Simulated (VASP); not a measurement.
# Nd2Sn2O7 (Fd-3m) in VASP: single point with PBEsol+U

Aim: the single point of Nd2Sn2O7 with PBEsol+U.

Everything below comes from runs of VASP 6.6.1. Logs are shortened: lines on timing, memory, paths and dates and some standing lists are left out, and cuts for length are marked.

**1. The cell of the first run**

It takes space group Fd-3m (No. 227, cubic). The conventional cell has a = 10.619 Å, b = 10.619 Å, c = 10.619 Å, α = 90.00°, β = 90.00°, γ = 90.00°. Nd (site symmetry -3m) has 8 O at 2.30 to 2.58 Å within 3.0 Å. Sn (site symmetry -3m) has 6 O at 2.07 Å within 2.7 Å. O (site symmetry -43m) has 4 Nd at 2.30 Å and 6 O at 3.10 Å within 3.2 Å. Within 2.8 Å of O (site symmetry 2mm) lie 2 Sn at 2.07 Å and 2 Nd at 2.58 Å and 4 O at 2.73 Å.

**2. Single point, PBEsol+U, collinear spin, antiferromagnetic start**

INCAR reads:

```
SYSTEM = Nd2Sn2O7
  PREC = Accurate
  ENCUT = 520
  EDIFF = 1E-7
  ISMEAR = 0
  SIGMA = 0.1
  LREAL = Auto
  LASPH = .True.
  NELM = 150
  ALGO = Normal
  ISIF = 2
  LWAVE = .False.
  LCHARG = .False.
  ISPIN = 2
  MAGMOM = 3 3 -3 -3 0 0 0 0 0 0 0 0 0 0 0 0 0 0 0 0 0 0
  LORBIT = 11
  LMAXMIX = 6
  LDAU = .True.
  LDAUTYPE = 2
  LDAUL = 3 -1 -1
  LDAUU = 5 0 0
  LDAUJ = 0 0 0
  LDAUPRINT = 1
  GGA = PS
  NBANDS = 119
  KPAR = 4
```

KPOINTS reads:

```
Automatic mesh
0
Gamma
  4 4 4
  0 0 0
```

POSCAR reads:

```
Nd2Sn2O7
1.0
    0.0000000000      5.3093542000      5.3093542000
    5.3093542000      0.0000000000      5.3093542000
    5.3093542000      5.3093542000      0.0000000000
Nd Sn O
4 4 14
Direct
    0.6250000000      0.6250000000      0.6250000000
    0.1250000000      0.6250000000      0.6250000000
    0.6250000000      0.6250000000      0.1250000000
    0.6250000000      0.1250000000      0.6250000000
    0.1250000000      0.1250000000      0.1250000000
    0.6250000000      0.1250000000      0.1250000000
    0.1250000000      0.1250000000      0.6250000000
    0.1250000000      0.6250000000      0.1250000000
    0.5000000000      0.5000000000      0.5000000000
    0.7500000000      0.7500000000      0.7500000000
    0.7921712200      0.7921712200      0.2078287800
    0.0421712200      0.0421712200      0.4578287800
    0.2078287800      0.7921712200      0.2078287800
    0.2078287800      0.7921712200      0.7921712200
    0.7921712200      0.2078287800      0.2078287800
    0.7921712200      0.2078287800      0.7921712200
    0.2078287800      0.2078287800      0.7921712200
    0.4578287800      0.0421712200      0.0421712200
    0.0421712200      0.4578287800      0.4578287800
    0.4578287800      0.4578287800      0.0421712200
    0.4578287800      0.0421712200      0.4578287800
    0.0421712200      0.4578287800      0.0421712200
```

Potentials or basis: VASP PAW PBE potentials, release 64 (Nd, Sn_d, O).

Run with:

```
> cat potpaw_PBE.64/Nd/POTCAR potpaw_PBE.64/Sn_d/POTCAR potpaw_PBE.64/O/POTCAR > POTCAR
> mpirun -np 4 vasp_std > vasp.out
```

OUTCAR:

```text
SYSTEM = Nd2Sn2O7
   PREC = Accurate
   ENCUT = 520
   EDIFF = 1E-7
   ISMEAR = 0
   LREAL = Auto
   LASPH = .True.
   NELM = 150
   ISIF = 2
   ISPIN = 2
   LORBIT = 11
   GGA = PS

 ion  position               nearest neighbor table
   1  0.625  0.625  0.625-   9 2.30  10 2.30  11 2.58  14 2.58  16 2.58  19 2.58  20 2.58  21 2.58

   2  0.125  0.625  0.625-   9 2.30  10 2.30  12 2.58  13 2.58  17 2.58  22 2.58  19 2.58  14 2.58

   3  0.625  0.625  0.125-   9 2.30  10 2.30  13 2.58  15 2.58  18 2.58  22 2.58  20 2.58  11 2.58
[... 11 lines left out ...]
   9  0.500  0.500  0.500-   1 2.30   2 2.30   3 2.30   4 2.30
  10  0.750  0.750  0.750-   1 2.30   2 2.30   3 2.30   4 2.30
  11  0.792  0.792  0.208-   6 2.07   8 2.07   1 2.58   3 2.58
  12  0.042  0.042  0.458-   5 2.07   7 2.07   2 2.58   4 2.58
  13  0.208  0.792  0.208-   5 2.07   8 2.07   2 2.58   3 2.58
  14  0.208  0.792  0.792-   7 2.07   8 2.07   1 2.58   2 2.58
  15  0.792  0.208  0.208-   5 2.07   6 2.07   3 2.58   4 2.58
  16  0.792  0.208  0.792-   6 2.07   7 2.07   1 2.58   4 2.58
  17  0.208  0.208  0.792-   5 2.07   7 2.07   2 2.58   4 2.58
  18  0.458  0.042  0.042-   5 2.07   6 2.07   3 2.58   4 2.58
  19  0.042  0.458  0.458-   7 2.07   8 2.07   1 2.58   2 2.58
  20  0.458  0.458  0.042-   6 2.07   8 2.07   1 2.58   3 2.58
  21  0.458  0.042  0.458-   6 2.07   7 2.07   1 2.58   4 2.58
  22  0.042  0.458  0.042-   5 2.07   8 2.07   2 2.58   3 2.58

  LATTYP: Found a face centered cubic cell.
 ALAT       =    10.6187084000

  Lattice vectors:

 A1 = (   0.0000000000,   5.3093542000,   5.3093542000)
 A2 = (   5.3093542000,   0.0000000000,   5.3093542000)
 A3 = (   5.3093542000,   5.3093542000,   0.0000000000)

Analysis of symmetry for initial positions (statically):
=====================================================================
 Subroutine PRICEL returns:
 Original cell was already a primitive cell.

 Routine SETGRP: Setting up the symmetry group for a
 face centered cubic supercell.

 Subroutine GETGRP returns: Found 48 space group operations
 (whereof 24 operations were pure point group operations)
 out of a pool of 48 trial point group operations.

The static configuration has the point symmetry T_d .
 The point group associated with its full space group is O_h .

Analysis of symmetry for dynamics (positions and initial velocities):
=====================================================================
 Subroutine PRICEL returns:
 Original cell was already a primitive cell.

 Routine SETGRP: Setting up the symmetry group for a
 face centered cubic supercell.

 Subroutine GETGRP returns: Found 48 space group operations
 (whereof 24 operations were pure point group operations)
 out of a pool of 48 trial point group operations.

The dynamic configuration has the point symmetry T_d .
 The point group associated with its full space group is O_h .

Analysis of structural, dynamic, and magnetic symmetry:
=====================================================================
 Subroutine PRICEL returns:
 Original cell was already a primitive cell.

 Routine SETGRP: Setting up the symmetry group for a
 face centered cubic supercell.

 Subroutine GETGRP returns: Found 16 space group operations
 (whereof  8 operations were pure point group operations)
 out of a pool of 48 trial point group operations.

[... 155 lines left out ...]
   angular momentum for each species LDAUL =     3   -1   -1
   U (eV)           for each species LDAUU =   5.0  0.0  0.0
   J (eV)           for each species LDAUJ =   0.0  0.0  0.0
   GGA     = PS    functional components
   LHFCALC =     F    Hartree Fock is set to
   AEXX    =    0.0000 exact exchange contribution
   IVDW    =     0    specifies the selected vdW correction
   LEPSILON=     F    determine dielectric tensor
   LRPA    =     F    only Hartree local field effects (RPA)
 spin polarized calculation
 Gauss-broadening in eV      SIGMA  =   0.10
  energy-cutoff  :      520.00
  volume of cell :      299.33
 maximum number of plane-waves:      8088
   NGX = 27   NGY = 27   NGZ = 27

 number of electron     196.0000027 magnetization      -0.0000000

atom =   1  type =  1  l = 3

 onsite density matrix

spin component  1
[... 144 lines left out ...]
  o =  0.0018  v =  0.2346 -0.0000 -0.4912  0.1154 -0.5046  0.5320 -0.3908  0.0000  0.0000  0.0000  0.0000  0.0000  0.0000  0.0000      0.0000  0.0000  0.0000  0.0000  0.0000  0.0000  0.0000  0.0000  0.0000  0.0000  0.0000  0.0000  0.0000  0.0000
  o =  0.0023  v =  0.6509  0.0000  0.0640 -0.5538  0.3004  0.3480  0.2327  0.0000  0.0000  0.0000  0.0000  0.0000  0.0000  0.0000      0.0000  0.0000  0.0000  0.0000  0.0000  0.0000  0.0000  0.0000  0.0000  0.0000  0.0000  0.0000  0.0000  0.0000
  o =  0.0024  v =  0.0374  0.0100 -0.5310 -0.2956 -0.4031 -0.4427  0.5203  0.0000  0.0000  0.0000  0.0000  0.0000  0.0000  0.0000      0.0000  0.0000  0.0000  0.0000  0.0000  0.0000  0.0000  0.0000  0.0000  0.0000  0.0000  0.0000  0.0000  0.0000
  o =  0.0073  v =  0.0000  0.0000  0.0000  0.0000  0.0000  0.0000  0.0000  0.4368 -0.0801  0.2532  0.5003  0.4260 -0.0673 -0.5499      0.0000  0.0000  0.0000  0.0000  0.0000  0.0000  0.0000  0.0000  0.0000  0.0000  0.0000  0.0000  0.0000  0.0000
  o =  0.0081  v =  0.0000  0.0000  0.0000  0.0000  0.0000  0.0000  0.0000 -0.5823  0.0000 -0.2854  0.6351  0.3153 -0.1309  0.2442      0.0000  0.0000  0.0000  0.0000  0.0000  0.0000  0.0000  0.0000  0.0000  0.0000  0.0000  0.0000  0.0000  0.0000
  o =  0.0086  v =  0.5769 -0.0399 -0.2453  0.3059  0.2822 -0.5473 -0.3643  0.0000  0.0000  0.0000  0.0000  0.0000  0.0000  0.0000      0.0000  0.0000  0.0000  0.0000  0.0000  0.0000  0.0000  0.0000  0.0000  0.0000  0.0000  0.0000  0.0000  0.0000
  o =  0.0087  v =  0.1458 -0.0000  0.5046 -0.4243 -0.5293 -0.3096 -0.4100  0.0000  0.0000  0.0000  0.0000  0.0000  0.0000  0.0000      0.0000  0.0000  0.0000  0.0000  0.0000  0.0000  0.0000  0.0000  0.0000  0.0000  0.0000  0.0000  0.0000  0.0000
  o =  0.0119  v =  0.3808 -0.3006  0.3802  0.5339 -0.3520  0.0674  0.4544  0.0000  0.0000  0.0000  0.0000  0.0000  0.0000  0.0000      0.0000  0.0000  0.0000  0.0000  0.0000  0.0000  0.0000  0.0000  0.0000  0.0000  0.0000  0.0000  0.0000  0.0000
  o =  0.0171  v =  0.0000  0.0000  0.0000  0.0000  0.0000  0.0000  0.0000  0.2071 -0.2681  0.4700  0.4515 -0.3876  0.2447  0.5004      0.0000  0.0000  0.0000  0.0000  0.0000  0.0000  0.0000  0.0000  0.0000  0.0000  0.0000  0.0000  0.0000  0.0000
  o =  0.0250  v = -0.1439 -0.9528 -0.1153 -0.1844  0.0950 -0.0030 -0.1227  0.0000  0.0000  0.0000  0.0000  0.0000  0.0000  0.0000      0.0000  0.0000  0.0000  0.0000  0.0000  0.0000  0.0000  0.0000  0.0000  0.0000  0.0000  0.0000  0.0000  0.0000
  o =  0.0348  v =  0.0000  0.0000  0.0000  0.0000  0.0000  0.0000  0.0000 -0.1064 -0.9598 -0.1418 -0.1710  0.0774 -0.0470 -0.0999      0.0000  0.0000  0.0000  0.0000  0.0000  0.0000  0.0000  0.0000  0.0000  0.0000  0.0000  0.0000  0.0000  0.0000
  o =  0.9790  v =  0.0000  0.0000  0.0000  0.0000  0.0000  0.0000  0.0000 -0.0794  0.0000 -0.4052  0.3109 -0.6418  0.2717 -0.4971      0.0000  0.0000  0.0000  0.0000  0.0000  0.0000  0.0000  0.0000  0.0000  0.0000  0.0000  0.0000  0.0000  0.0000
  o =  0.9807  v =  0.0000  0.0000  0.0000  0.0000  0.0000  0.0000  0.0000  0.3933 -0.0000 -0.5044 -0.0021  0.3372  0.6396  0.2612      0.0000  0.0000  0.0000  0.0000  0.0000  0.0000  0.0000  0.0000  0.0000  0.0000  0.0000  0.0000  0.0000  0.0000
  o =  0.9811  v =  0.0000  0.0000  0.0000  0.0000  0.0000  0.0000  0.0000 -0.5050  0.0230  0.4415 -0.1289  0.1932  0.6583 -0.2494      0.0000  0.0000  0.0000  0.0000  0.0000  0.0000  0.0000  0.0000  0.0000  0.0000  0.0000  0.0000  0.0000  0.0000

 number of electron     196.0000027 magnetization       0.0000000

 Free energy of the ion-electron system (eV)
  ---------------------------------------------------
  ext. energy  EPLUGINS =         0.00000000
  ---------------------------------------------------
  free energy    TOTEN  =      -171.15618290 eV

  energy without entropy =     -171.15618290  energy(sigma->0) =     -171.15618290

 E-fermi :   4.9420     XC(G=0): -11.2827

 val. band max:        4.4311669447   @ k =   0.0000   0.0000   0.0000
 cond. band min:       7.2725657798   @ k =   0.0000   0.0000   0.0000
 fundamental gap:      2.8413988351
 Fermi energy:         4.9420093458

 spin component 1

 k-point     1 :       0.0000    0.0000    0.0000
  band No.  band energies     occupation
      1     -31.0377      1.00000
      2     -30.9899      1.00000
      3     -29.6817      1.00000
      4     -29.6299      1.00000
      5     -15.6626      1.00000
      6     -15.6577      1.00000
[... 1458 lines left out ...]
    109       9.5169      0.00000
    110       9.5169      0.00000
 Fermi energy:         4.9420093458

 spin component 2

 k-point     1 :       0.0000    0.0000    0.0000
  band No.  band energies     occupation
      1     -31.0377      1.00000
      2     -30.9899      1.00000
      3     -29.6817      1.00000
      4     -29.6299      1.00000
      5     -15.6626      1.00000
      6     -15.6577      1.00000
[... 1458 lines left out ...]
    109       9.5169      0.00000
    110       9.5169      0.00000
 [bands above 110 left out]

------------------------ aborting loop because EDIFF is reached ----------------------------------------

  FORCE on cell =-STRESS in cart. coord.  units (eV):
  Direction    XX          YY          ZZ          XY          YZ          ZX
  --------------------------------------------------------------------------------------
  -------------------------------------------------------------------------------------
  Total       -2.5010641     -2.9028874     -2.9028874      0.0000000      0.0000000      0.0000000
  in kB      -13.3869090    -15.5376621    -15.5376621      0.0000000      0.0000000      0.0000000
  external PRESSURE =     -14.8207444 kB  Pullay stress =       0.0000000 kB

 VOLUME and BASIS-vectors are now :
 -----------------------------------------------------------------------------
  energy-cutoff  :      520.00
  volume of cell :      299.33
      direct lattice vectors                 reciprocal lattice vectors
     0.000000000  5.309354200  5.309354200    -0.094173412  0.094173412  0.094173412
     5.309354200  0.000000000  5.309354200     0.094173412 -0.094173412  0.094173412
     5.309354200  5.309354200  0.000000000     0.094173412  0.094173412 -0.094173412

 POSITION                                       TOTAL-FORCE (eV/Angst)
 -----------------------------------------------------------------------------------
      6.63669      6.63669      6.63669        -0.000000      0.000000      0.000000
      6.63669      3.98202      3.98202        -0.000000     -0.000000      0.000000
      3.98202      3.98202      6.63669        -0.000000      0.000000      0.000000
      3.98202      6.63669      3.98202        -0.000000     -0.000000      0.000000
      1.32734      1.32734      1.32734        -0.000000      0.000000      0.000000
      1.32734      3.98202      3.98202        -0.000000     -0.000000      0.000000
[... 14 lines left out ...]
      2.65468      4.86155      2.65468        -0.000000      0.270424      0.000000
      2.65468      0.44780      2.65468        -0.000000     -0.270424      0.000000
 -----------------------------------------------------------------------------------
    total drift:                                0.000000      0.000000      0.000000

  FREE ENERGIE OF THE ION-ELECTRON SYSTEM (eV)
  ---------------------------------------------------
  free  energy   TOTEN  =      -171.1561828985 eV

  energy  without entropy=     -171.1561828985  energy(sigma->0) =     -171.15618290

 total charge

# of ion       s       p       d       f       tot
--------------------------------------------------
    1        1.969   5.416   0.452   3.064  10.900
    2        1.969   5.416   0.452   3.064  10.900
    3        1.969   5.416   0.452   3.064  10.900
    4        1.969   5.416   0.452   3.064  10.900
    5        0.900   1.090  10.374   0.000  12.364
    6        0.900   1.090  10.374   0.000  12.364
[... 14 lines left out ...]
   21        1.557   3.455   0.000   0.000   5.013
   22        1.557   3.455   0.000   0.000   5.013
--------------------------------------------------
tot         33.295  74.455  43.304  12.255 163.309

 magnetization (x)

# of ion       s       p       d       f       tot
--------------------------------------------------
    1       -0.011  -0.114   0.023   2.945   2.842
    2       -0.011  -0.114   0.023   2.945   2.842
    3        0.011   0.114  -0.023  -2.945  -2.842
    4        0.011   0.114  -0.023  -2.945  -2.842
    5       -0.001  -0.000   0.000   0.000  -0.001
    6       -0.001  -0.000   0.000   0.000  -0.001
[... 14 lines left out ...]
   21        0.000   0.000   0.000   0.000   0.000
   22        0.000   0.000   0.000   0.000   0.000
--------------------------------------------------
tot          0.000   0.000   0.000   0.000   0.000
```

Run time: 82 min. Hardware: 4 MPI ranks of Intel Xeon Platinum 8488C (Sapphire Rapids), shared host; peak memory 0.96 GiB.

What came out:

```
Free energy                                           : -171.1562 eV
Pressure                                              : -1.5 GPa
Largest force                                         : 0.270 eV/Å
Band gap on the k mesh                                : 2.84 eV
Net moment                                            : 0.00 μB per cell
Site moments                                          : Nd +2.84, -2.84 (each value once); Sn -0.00, +0.00 (each value once); O +0.00, -0.01, +0.01 (each value once) μB
Valence electrons inside the program's atomic spheres : Nd 10.90; Sn 12.36; O 5.05, 5.01 (each value once)
```

Forces in eV/Å, atoms in the order of the input:
```
Nd   0.000  0.000  0.000
Nd   0.000  0.000  0.000
Nd   0.000  0.000  0.000
Nd   0.000  0.000  0.000
Sn   0.000  0.000  0.000
Sn   0.000  0.000  0.000
Sn   0.000  0.000  0.000
Sn   0.000  0.000  0.000
O    0.000  0.000  0.000
O    0.000  0.000  0.000
O    0.000  0.000 -0.270
O    0.000  0.000 -0.270
O    0.000  0.270  0.000
O   -0.214  0.000  0.000
O    0.214  0.000  0.000
O    0.000 -0.270  0.000
O    0.000  0.000  0.270
O   -0.214  0.000  0.000
O    0.214  0.000  0.000
O    0.000  0.000  0.270
O    0.000  0.270  0.000
O    0.000 -0.270  0.000
```

Levels at points of the mesh, in eV from the valence-band top:
Spin up:
| k point | band 94 | band 95 | band 96 | band 97 | band 98 | band 99 | band 100 | band 101 | band 102 | band 103 |
| --- | --- | --- | --- | --- | --- | --- | --- | --- | --- | --- |
| (0.00, 0.00, 0.00) | -0.51 | -0.43 | -0.01 | 0.00 | 0.00 | 2.84 | 3.73 | 3.73 | 3.76 | 3.81 |
| (0.50, 0.00, 0.00) | -0.72 | -0.72 | -0.32 | -0.30 | -0.15 | 3.54 | 3.73 | 3.77 | 3.79 | 3.83 |
| (0.50, 0.50, 0.00) | -0.54 | -0.30 | -0.30 | -0.23 | -0.23 | 3.68 | 3.68 | 3.72 | 3.72 | 3.86 |
| (0.00, 0.50, 0.50) | -0.50 | -0.30 | -0.29 | -0.24 | -0.19 | 3.58 | 3.61 | 3.74 | 3.81 | 3.85 |
Spin down:
```tsv
k point	band 94	band 95	band 96	band 97	band 98	band 99	band 100	band 101	band 102	band 103
(0.00, 0.00, 0.00)	-0.51	-0.43	-0.01	0.00	0.00	2.84	3.73	3.73	3.76	3.81
(0.50, 0.00, 0.00)	-0.72	-0.71	-0.31	-0.27	-0.15	3.67	3.69	3.72	3.79	3.86
(0.50, 0.50, 0.00)	-0.54	-0.30	-0.30	-0.23	-0.23	3.68	3.68	3.72	3.72	3.86
(0.00, 0.50, 0.50)	-0.50	-0.30	-0.29	-0.24	-0.19	3.58	3.61	3.74	3.81	3.85
```

Eigenvalues of the final occupation matrices:
```csv
site,spin,trace,eigenvalues
site 1 f,1,3.01,0.01 0.01 0.02 0.03 0.98 0.98 0.98
site 1 f,2,0.06,0.00 0.00 0.00 0.01 0.01 0.01 0.03
site 2 f,1,3.01,0.01 0.01 0.02 0.03 0.98 0.98 0.98
site 2 f,2,0.06,0.00 0.00 0.00 0.01 0.01 0.01 0.03
site 3 f,1,0.06,0.00 0.00 0.00 0.01 0.01 0.01 0.03
site 3 f,2,3.01,0.01 0.01 0.02 0.03 0.98 0.98 0.98
site 4 f,1,0.06,0.00 0.00 0.00 0.01 0.01 0.01 0.03
site 4 f,2,3.01,0.01 0.01 0.02 0.03 0.98 0.98 0.98
```

Caveat: the magnetic or orbital state may not be the lowest; the PAW data sets were made with another functional, which shifts forces and pressure a little; spin-orbit coupling is left out, which moves the levels of the heavy elements. The state reached can hang on the start; a lower one may exist.
